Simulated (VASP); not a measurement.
## Mn3Sn: energy above the fitted minimum against volume, fitted and tested on a withheld row

System: Mn3Sn, 6 Mn and 2 Sn in the cell, space group P6_3/mmc. From the study “Mn3Sn with LDA: from relaxation to properties”.

Method: Birch-Murnaghan fit, LDA; plane waves and PAW (VASP 6.6.1). Against the listed cell the volume lies -19.4 % (a -6.3 %, c -8.3 %). That is far more than a functional's usual error: the listed cell, the magnetic state or a missing interaction may be at fault. Spin-orbit coupling is left out, and with elements this heavy it would split and shift bands near the Fermi level. The k-sampling is coarse for a metal, so the Fermi level, moments, pressures and the shape of the cell carry errors. Only the typed magnetic starts were tried, so the magnetic ground state may differ and with it the other results. Only ferromagnetic starts were used, while the crystal orders antiferromagnetically, so what depends on the order belongs to another state.

Results; the value marked ? is withheld:

| volume (Å³/atom) | energy above the fitted minimum (eV/atom) |
| --- | --- |
| 11.942 | 0.04164 |
| 12.196 | 0.01933 |
| 12.45 | 0.00584 |
| 12.705 | ? |
| 12.959 | 0.00181 |
| 13.213 | 0.00990 |
| 13.467 | 0.02350 |

Q: Fit the rows given and predict the energy above the fitted minimum at volume = 12.705 Å³/atom.

**Law.** Energy against volume follows the Birch–Murnaghan form, which is a polynomial in the Eulerian strain: third order, a cubic in t = (V/12.705)^(−2/3) − 1. In symbols, E = c0 + c1 t + c2 t² + c3 t³, with energy above the fitted minimum in eV/atom.

**Fit.** Least squares on 6 rows gives c0 = 2.7696e-4, c1 = 0.13787, c2 = 19.8189 and c3 = 4.56332.

| volume (Å³/atom) | t | computed | fit | computed − fit |
| --- | --- | --- | --- | --- |
| 11.942 | 0.042154 | 0.04164 | 0.041647 | -0.000007 |
| 12.196 | 0.027633 | 0.01933 | 0.019317 | 0.000013 |
| 12.45 | 0.013608 | 0.00584 | 0.005835 | 0.000005 |
| 12.959 | -0.01311 | 0.00181 | 0.001865 | -0.000055 |
| 13.213 | -0.025798 | 0.00990 | 0.009832 | 0.000068 |
| 13.467 | -0.038087 | 0.02350 | 0.023523 | -0.000023 |

The slope vanishes at t = -0.003482, so the minimum lies at V = 12.705 × (1 + t)^(−3/2) = 12.77 Å³/atom. There B = V d²E/dV² = (4/9)(1 + t)² (d²E/dt²) / V = 219 GPa.

**Prediction.** At volume = 12.705 Å³/atom, t = 0, so the law predicts 0.000277 eV/atom. The computed value is 0.00015 eV/atom, 0.000127 below the prediction. The row lies between fitted rows, so this is an interpolation. The miss is 3.4 times the rms residual of the fit, 0.000038.

Measured cost of this study's runs, whether or not they are used above (VASP, LDA, spin-polarised, Mn3Sn, 8 atoms, cutoff 400 eV), all on 4 MPI ranks of AMD EPYC 7R43 (Zen 3), shared host:

| run | k-mesh | runs | wall time |
| --- | --- | --- | --- |
| cell relaxation | 5×5×5 | 1 | 7.8 min |
| cell relaxation | 5×5×6 | 1 | 2.2 min |
| SCF | 5×5×6 | 15 | 39 to 55 s each |
| SCF and bands | 5×5×6 | 1 | 3.2 min |
| SCF and DOS | 7×7×8 | 1 | 99 s |

[Hosts, paths, dates, database ids (printed as entryN), source tags and the programs' standing remarks are cut or masked in the printed files.]

[A measured line is paired with the nearest computed mode of its activity, which favours agreement.]

[In band tables of VASP the shares of atoms and orbitals are scaled to a sum of 1 inside the atoms' spheres.]
